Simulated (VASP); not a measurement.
# Vibrations of SnS2 at several levels of theory, part 2 of 3

How much do the zone-centre frequencies of SnS2 depend on the functional? The starting structure is a cell with measured lattice constants from the literature and the atomic positions of a computed structure of the Materials Project.

VASP 6.6.1.

**2. Modes with LDA (continued)**

Level of this step: LDA; plane waves and PAW (Sn_d, S) (VASP).

From OUTCAR (step 2):

```text
ion  position               nearest neighbor table
   1  0.000  0.000  0.000-   2 2.56   3 2.56   3 2.56   2 2.56   2 2.56   3 2.56
   2  0.667  0.333  0.742-   1 2.56   1 2.56   1 2.56
   3  0.333  0.667  0.258-   1 2.56   1 2.56   1 2.56

  LATTYP: Found a hexagonal cell.
 ALAT       =     3.6315740732
 C/A-ratio  =     1.5685813656

 Subroutine GETGRP returns: Found 12 space group operations
 (whereof 12 operations were pure point group operations)

The static configuration has the point symmetry D_3d.

 Found     72 irreducible k-points:

   k-points           NKPTS =     72   k-points in BZ     NKDIM =     72   number of bands    NBANDS=     19

   dimension x,y,z NGX =    28 NGY =   28 NGZ =   40
   dimension x,y,z NGXF=    56 NGYF=   56 NGZF=   80

   ENCUT  =  450.0 eV  33.07 Ry    5.75 a.u.   6.28  6.28  9.85*2*pi/ulx,y,z

   NELECT =      26.0000    total number of electrons

 k-points in reciprocal lattice and weights: Automatic mesh
   0.00000000  0.00000000  0.00000000       0.002
   0.10000000  0.00000000  0.00000000       0.010
   0.20000000  0.00000000  0.00000000       0.010
   0.30000000  0.00000000  0.00000000       0.010
   0.40000000  0.00000000  0.00000000       0.010
   0.50000000  0.00000000  0.00000000       0.005
   0.10000000  0.10000000  0.00000000       0.010
   0.20000000  0.10000000  0.00000000       0.020
   0.30000000  0.10000000  0.00000000       0.020
[...]
0.40000000  0.20000000  0.50000000       0.010
   0.30000000  0.30000000  0.50000000       0.010

 average (electrostatic) potential at core
       1-101.1246       2 -85.9026       3 -85.9026

  Total        0.0017659      0.0017659      0.0011053     -0.0000000     -0.0000000      0.0000000
  in kB        0.0434866      0.0434866      0.0272186     -0.0000000     -0.0000000      0.0000000
  external PRESSURE =       0.0380639 kB  Pullay stress =       0.0000000 kB

  energy-cutoff  :      450.00
  volume of cell :       65.06
      direct lattice vectors                 reciprocal lattice vectors
     3.631574073  0.000000000  0.000000000     0.275362688  0.158980722  0.000000000
    -1.815787037  3.145035403  0.000000000     0.000000000  0.317961445  0.000000000
     0.000000000  0.000000000  5.696419419     0.000000000  0.000000000  0.175548871

 POSITION                                       TOTAL-FORCE (eV/Angst)
 -----------------------------------------------------------------------------------
      0.00000      0.00000      0.00000        -0.000000      0.000000      0.000000
      1.81579      1.04835      4.22940         0.000000      0.000000     -0.000214
     -0.00000      2.09669      1.46702         0.000000     -0.000000      0.000214
 -----------------------------------------------------------------------------------
    total drift:                               -0.000000      0.000000      0.000000

 MACROSCOPIC STATIC DIELECTRIC TENSOR (including local field effects in DFT)
 ------------------------------------------------------
           9.226620     0.000000     0.000000
          -0.000000     9.226620     0.000000
           0.000000    -0.000000     7.753654
 ------------------------------------------------------

 PIEZOELECTRIC TENSOR (including local field effects)  for field in x, y, z        (C/m^2)
          XX          YY          ZZ          XY          YZ          ZX
  --------------------------------------------------------------------------------
  x     0.00000     0.00000     0.00000     0.00000     0.00000     0.00000
  y     0.00000     0.00000     0.00000     0.00000     0.00000     0.00000
  z     0.00000     0.00000     0.00000     0.00000     0.00000     0.00000

 BORN EFFECTIVE CHARGES (including local field effects) (in |e|, cummulative output)
 ---------------------------------------------------------------------------------
 ion    1
    1     4.91787     0.00000     0.00000
    2     0.00000     4.91787     0.00000
    3     0.00000     0.00000     2.12147
 ion    2
    1    -2.45893     0.00000    -0.00000
    2     0.00000    -2.45893    -0.00000
    3     0.00000     0.00000    -1.06073
 ion    3
    1    -2.45893     0.00000    -0.00000
    2     0.00000    -2.45893     0.00000
    3    -0.00000     0.00000    -1.06073

 Eigenvectors and eigenvalues of the dynamical matrix
 ----------------------------------------------------

   1 f  =   10.108345 THz    63.512608 2PiTHz  337.178112 cm-1    41.804739 meV
             X         Y         Z           dx          dy          dz
      0.000000  0.000000  0.000000    -0.000000    0.000000   -0.592438
      1.815787  1.048345  4.229402    -0.000000    0.000000    0.569657
     -0.000000  2.096690  1.467018     0.000000   -0.000000    0.569657

   2 f  =    9.243380 THz    58.077867 2PiTHz  308.325957 cm-1    38.227529 meV
             X         Y         Z           dx          dy          dz
      0.000000  0.000000  0.000000    -0.000000    0.000000    0.000000
      1.815787  1.048345  4.229402    -0.000000    0.000000    0.707107
     -0.000000  2.096690  1.467018     0.000000   -0.000000   -0.707107

   3 f  =    6.368960 THz    40.017359 2PiTHz  212.445654 cm-1    26.339892 meV
             X         Y         Z           dx          dy          dz
      0.000000  0.000000  0.000000    -0.000000    0.000000    0.000000
      1.815787  1.048345  4.229402    -0.707107   -0.000011   -0.000000
     -0.000000  2.096690  1.467018     0.707107    0.000011    0.000000

   4 f  =    6.368960 THz    40.017359 2PiTHz  212.445654 cm-1    26.339892 meV
             X         Y         Z           dx          dy          dz
      0.000000  0.000000  0.000000     0.000000   -0.000000    0.000000
      1.815787  1.048345  4.229402     0.000011   -0.707107    0.000000
     -0.000000  2.096690  1.467018    -0.000011    0.707107    0.000000

   5 f  =    6.173586 THz    38.789782 2PiTHz  205.928649 cm-1    25.531887 meV
             X         Y         Z           dx          dy          dz
      0.000000  0.000000  0.000000     0.592151   -0.000019   -0.000000
      1.815787  1.048345  4.229402    -0.569806    0.000019    0.000000
     -0.000000  2.096690  1.467018    -0.569806    0.000019   -0.000000

   6 f  =    6.173586 THz    38.789782 2PiTHz  205.928649 cm-1    25.531887 meV
             X         Y         Z           dx          dy          dz
      0.000000  0.000000  0.000000    -0.000019   -0.592151    0.000000
      1.815787  1.048345  4.229402     0.000019    0.569806    0.000000
     -0.000000  2.096690  1.467018     0.000019    0.569806    0.000000

   7 f/i=    0.000697 THz     0.004379 2PiTHz    0.023249 cm-1     0.002883 meV
             X         Y         Z           dx          dy          dz
      0.000000  0.000000  0.000000     0.783239   -0.189456    0.000000
      1.815787  1.048345  4.229402     0.406977   -0.098443    0.000000
     -0.000000  2.096690  1.467018     0.406977   -0.098443    0.000000

   8 f/i=    0.000697 THz     0.004379 2PiTHz    0.023249 cm-1     0.002883 meV
             X         Y         Z           dx          dy          dz
      0.000000  0.000000  0.000000     0.189456    0.783239    0.000000
      1.815787  1.048345  4.229402     0.098443    0.406977    0.000000
     -0.000000  2.096690  1.467018     0.098443    0.406977    0.000000

   9 f/i=    0.002454 THz     0.015418 2PiTHz    0.081852 cm-1     0.010148 meV
             X         Y         Z           dx          dy          dz
      0.000000  0.000000  0.000000    -0.000000   -0.000000    0.805616
      1.815787  1.048345  4.229402    -0.000000   -0.000000    0.418917
     -0.000000  2.096690  1.467018    -0.000000   -0.000000    0.418917

 MACROSCOPIC STATIC DIELECTRIC TENSOR IONIC CONTRIBUTION
 ------------------------------------------------------
          10.361016    -0.000000     0.000000
          -0.000000    10.361016    -0.000000
           0.000000    -0.000000     0.718838
 ------------------------------------------------------

 ELASTIC MODULI CONTR FROM IONIC RELAXATION (kBar)
 Direction    XX          YY          ZZ          XY          YZ          ZX
 --------------------------------------------------------------------------------
 XX        -195.8904   -185.4977   -435.9018     -0.0000     36.7958      0.0000
 YY        -185.4977   -195.8904   -435.9018     -0.0000    -36.7958      0.0000
 ZZ        -435.9018   -435.9018   -996.4145     -0.0000      0.0000      0.0000
 XY          -0.0000     -0.0000     -0.0000     -5.1964      0.0000     45.9457
 YZ          36.7958    -36.7958      0.0000      0.0000   -260.5532     -0.0000
 ZX           0.0000      0.0000      0.0000     45.9457     -0.0000   -406.2466
 --------------------------------------------------------------------------------

 PIEZOELECTRIC TENSOR IONIC CONTR  for field in x, y, z        (C/m^2)
          XX          YY          ZZ          XY          YZ          ZX
  --------------------------------------------------------------------------------
  x    -0.00000    -0.00000    -0.00000     0.00000    -0.00000    -0.00000
  y    -0.00000     0.00000    -0.00000    -0.00000     0.00000     0.00000
  z    -0.00000    -0.00000    -0.00000    -0.00000    -0.00000     0.00000
```

Energies printed during the response cycles are not total energies of the cell.

LDA: the zone-centre modes are A2u 337.2, A1g 308.3, Eg 212.4, Eu 205.9 cm⁻¹.

**3. Modes with LDA at the measured cell**

The atoms were first relaxed in the fixed cell, in a run that isn't shown.

The input, INCAR:

```
SYSTEM = SnS2
PREC = Accurate
ENCUT = 450
EDIFF = 1E-08
NELM = 100
ISMEAR = 0
SIGMA = 0.03
LREAL = .FALSE.
ALGO = Normal
GGA = CA
NBANDS = 19
LORBIT = 11
LWAVE = .FALSE.
LCHARG = .FALSE.
KPAR = 4
IBRION = 8
LEPSILON = .TRUE.
LPEAD = .TRUE.
ISIF = 2
```

The input, POSCAR:

```
SnS2
1.0
    3.6455999082      0.0000000000      0.0000000000
   -1.8227999541      3.1571821325      0.0000000000
    0.0000000000      0.0000000000      5.8934000000
Sn S
1 2
Direct
    0.0000000000      0.0000000000      0.0000000000
    0.6666666667      0.3333333333      0.7513907454
    0.3333333333      0.6666666667      0.2486092546
```

The input, KPOINTS:

```
Automatic mesh
0
Gamma
10 10 6
0 0 0
```

Potentials, in the order of the species: Sn_d and S (LDA family, release 64).

Command:

```console
> mpirun -np 4 vasp_std
```

The program printed:

```text
[... set-up lines as in an earlier step ...]
 entering main loop
       N       E                     dE             d eps       ncg     rms          rms(c)
DAV:   1     0.198267933401E+03    0.19827E+03   -0.11611E+04  2803   0.149E+03
DAV:   2     0.783142924755E+01   -0.19044E+03   -0.18355E+03  2946   0.383E+02
DAV:   3    -0.147468100418E+02   -0.22578E+02   -0.22008E+02  3397   0.117E+02
DAV:   4    -0.155664072581E+02   -0.81960E+00   -0.81765E+00  3324   0.235E+01
[...]
DAV:  12    -0.150649409155E+02    0.40662E-06   -0.22185E-06  3671   0.105E-02    0.990E-03
DAV:  13    -0.150649410545E+02   -0.13901E-06   -0.59226E-07  3572   0.758E-03    0.245E-03
DAV:  14    -0.150649410460E+02    0.85060E-08   -0.66764E-08  3101   0.169E-03
   1 F= -.15064941E+02 E0= -.15064941E+02  d E =-.202535E-16
 Linear response reoptimize wavefunctions to high precision
DAV:   1    -0.150649410457E+02    0.30332E-09   -0.70543E-09  3100   0.662E-04
DAV:   2    -0.150649410458E+02   -0.36835E-10   -0.35606E-10  1791   0.145E-04
 Linear response to external field (no local field effect), progress :
[...]
RMM:  14    -0.101666152543E+00    0.31730E-08   -0.14707E-08 15169   0.212E-05    0.166E-07
 first order change of Fermi-energy  -0.42052E-05
 force on displaced ion       2 direction 1 :  -4.044   0.000   0.000
 Born effective charge ion    2 direction 1 :  -2.449  -0.001  -0.000
 Linear response progress:
  Degree of freedom:   4/  4
       N       E                     dE             d eps       ncg     rms          rms(c)
RMM:   1    -0.124402164270E+00   -0.12440E+00    0.60048E-03  6212   0.201E+00
RMM:   2    -0.121473895389E+00    0.29283E-02   -0.28390E-03  4983   0.325E-01    0.178E-01
RMM:   3    -0.121371450985E+00    0.10244E-03   -0.37316E-04  5304   0.107E-01    0.744E-02
RMM:   4    -0.121414587964E+00   -0.43137E-04   -0.70861E-05  5415   0.515E-02    0.321E-02
[...]
RMM:  12    -0.121458550251E+00   -0.31971E-09   -0.12622E-07  5888   0.291E-05    0.241E-06
RMM:  13    -0.121458553598E+00   -0.33472E-08   -0.10775E-07  5201   0.244E-05    0.136E-06
RMM:  14    -0.121458544455E+00    0.91431E-08   -0.95144E-08  4344   0.226E-05    0.428E-07
 first order change of Fermi-energy   0.13784E+01
 force on displaced ion       2 direction 3 :  -0.000  -0.000  -9.794
 Born effective charge ion    2 direction 3 :   0.000   0.000  -0.931
 Born effective charges drift removed
 Linear response finished
```

It took 15 min on 4 MPI ranks of AMD EPYC 7R43, shared host; peak memory 3.2 GiB.

From OUTCAR (step 3):

```text
  Total       -0.4446915     -0.4446915     -0.3649109      0.0000000      0.0000000      0.0000000
  in kB      -10.5035204    -10.5035204     -8.6191196      0.0000000      0.0000000      0.0000000
  external PRESSURE =      -9.8753868 kB  Pullay stress =       0.0000000 kB

 POSITION                                       TOTAL-FORCE (eV/Angst)
 -----------------------------------------------------------------------------------
      0.00000      0.00000      0.00000        -0.000000      0.000000      0.000000
      1.82280      1.05239      4.42825         0.000000      0.000000     -0.000754
     -0.00000      2.10479      1.46515        -0.000000     -0.000000      0.000754
 -----------------------------------------------------------------------------------
    total drift:                               -0.000000      0.000000      0.000000

 MACROSCOPIC STATIC DIELECTRIC TENSOR (including local field effects in DFT)
 ------------------------------------------------------
           8.751590     0.000000     0.000000
           0.000000     8.751590    -0.000000
          -0.000000     0.000000     6.486491
 ------------------------------------------------------

 MACROSCOPIC STATIC DIELECTRIC TENSOR IONIC CONTRIBUTION
 ------------------------------------------------------
          10.118546     0.000000    -0.000000
           0.000000    10.118546     0.000000
          -0.000000     0.000000     0.529794
 ------------------------------------------------------

[... 1 part as in an earlier step ...]

[... 1 further part left out ...]
```

With LDA at the measured cell the modes are A2u 336.8, A1g 304.1, Eg 204.4, Eu 203.2 cm⁻¹; the largest shift is -8.0 cm⁻¹, in Eg, from LDA.

**4. Modes with PBEsol**

PBEsol restores the gradient expansion of exchange and is tuned for the cells of solids. The cell comes from a relaxation at this level, not shown (69.82 Å³).

INCAR, as its differences from that of step 3:

```diff
@@ -9,3 +9,3 @@
 ALGO = Normal
-GGA = CA
+GGA = PS
 NBANDS = 19
```

The input, POSCAR:

```
SnS2
1.0
    3.6498760108      0.0000000000      0.0000000000
   -1.8249380054      3.1608853460      0.0000000000
    0.0000000000      0.0000000000      6.0519969237
Sn S
1 2
Direct
    0.0000000000      0.0000000000      0.0000000000
    0.6666666667      0.3333333333      0.7563954842
    0.3333333333      0.6666666667      0.2436045158
```

KPOINTS is that of step 3.

PAW data sets: Sn_d and S (PBE family, release 64).

Command:

```console
> mpirun -np 4 vasp_std
```

The program printed:

```text
[banner, memory and clock lines left out]
running    4 mpi-ranks, on    1 nodes
[...]
|                                                                             |
|               ----> ADVICE to this user running VASP <----                  |
|                                                                             |
|     You enforced a specific xc type in the INCAR file but a different       |
|     [... a line on the potential file left out ...]
|     I HOPE YOU KNOW WHAT YOU ARE DOING!                                     |
|                                                                             |

 LDA part: xc-table for (Slater+PW92), standard interpolation
 POSCAR, INCAR and KPOINTS ok, starting setup
[...]
entering main loop
       N       E                     dE             d eps       ncg     rms          rms(c)
DAV:   1     0.194494506602E+03    0.19449E+03   -0.11600E+04  2807   0.147E+03
DAV:   2     0.694580032212E+01   -0.18755E+03   -0.18071E+03  2995   0.369E+02
[...]
RMM:  13    -0.102517457825E+00   -0.12308E-08   -0.87459E-10 20187   0.242E-05    0.314E-07
 first order change of Fermi-energy   0.12766E-04
 force on displaced ion       2 direction 1 :  -3.931   0.000   0.000
 Born effective charge ion    2 direction 1 :  -2.438  -0.000  -0.000
 Linear response progress:
  Degree of freedom:   4/  4
       N       E                     dE             d eps       ncg     rms          rms(c)
RMM:   1    -0.125944807839E+00   -0.12594E+00    0.49230E-03  6233   0.199E+00
RMM:   2    -0.122967652851E+00    0.29772E-02   -0.28178E-03  4980   0.321E-01    0.178E-01
RMM:   3    -0.122845426696E+00    0.12223E-03   -0.35276E-04  5313   0.105E-01    0.732E-02
RMM:   4    -0.122876874431E+00   -0.31448E-04   -0.66946E-05  5446   0.497E-02    0.311E-02
[...]
RMM:  11    -0.122916192147E+00   -0.37353E-07   -0.20053E-07  5643   0.709E-05    0.133E-05
RMM:  12    -0.122916209592E+00   -0.17445E-07    0.30353E-08  5871   0.405E-05    0.322E-06
RMM:  13    -0.122916214759E+00   -0.51672E-08    0.64888E-08  5593   0.322E-05    0.155E-06
 first order change of Fermi-energy   0.13082E+01
 force on displaced ion       2 direction 3 :  -0.000   0.000  -9.891
 Born effective charge ion    2 direction 3 :   0.000  -0.000  -0.853
 Born effective charges drift removed
 Linear response finished
```

The job ended after 14 min (4 MPI ranks; peak memory 3.3 GiB).

Parts of OUTCAR (step 4):

```text
  Total        0.0017459      0.0017459     -0.0020160      0.0000000      0.0000000      0.0000000
  in kB        0.0400621      0.0400621     -0.0462614      0.0000000      0.0000000      0.0000000
  external PRESSURE =       0.0112876 kB  Pullay stress =       0.0000000 kB

 POSITION                                       TOTAL-FORCE (eV/Angst)
 -----------------------------------------------------------------------------------
      0.00000      0.00000      0.00000         0.000000      0.000000      0.000000
      1.82494      1.05363      4.57770        -0.000000     -0.000000     -0.000048
     -0.00000      2.10726      1.47429        -0.000000      0.000000      0.000048
 -----------------------------------------------------------------------------------
    total drift:                                0.000000      0.000000      0.000000

 MACROSCOPIC STATIC DIELECTRIC TENSOR (including local field effects in DFT)
 ------------------------------------------------------
           8.311760     0.000000     0.000000
          -0.000000     8.311760     0.000000
           0.000000     0.000000     5.598747
 ------------------------------------------------------

 MACROSCOPIC STATIC DIELECTRIC TENSOR IONIC CONTRIBUTION
 ------------------------------------------------------
           9.715520    -0.000000     0.000000
          -0.000000     9.715520     0.000000
           0.000000     0.000000     0.423910
 ------------------------------------------------------

[... 1 part as in an earlier step ...]

[... 1 further part left out ...]
```

With PBEsol the modes are A2u 340.0, A1g 304.6, Eu 203.3, Eg 199.7 cm⁻¹; the largest shift is -12.7 cm⁻¹, in Eg, from LDA.

[end of part 2 of 3]

[Lines on the potential files, build, host, timing and source positions are cut from VASP's logs without a mark.]

[Logs are printed without paths, hosts, clocks, repeated set-up lines and the standing remarks that a program may print on its own settings, such as how far it seeks lower states.]

[Hosts, paths, dates, database ids (printed as entryN), source tags and the programs' standing remarks are cut or masked in the printed files.]
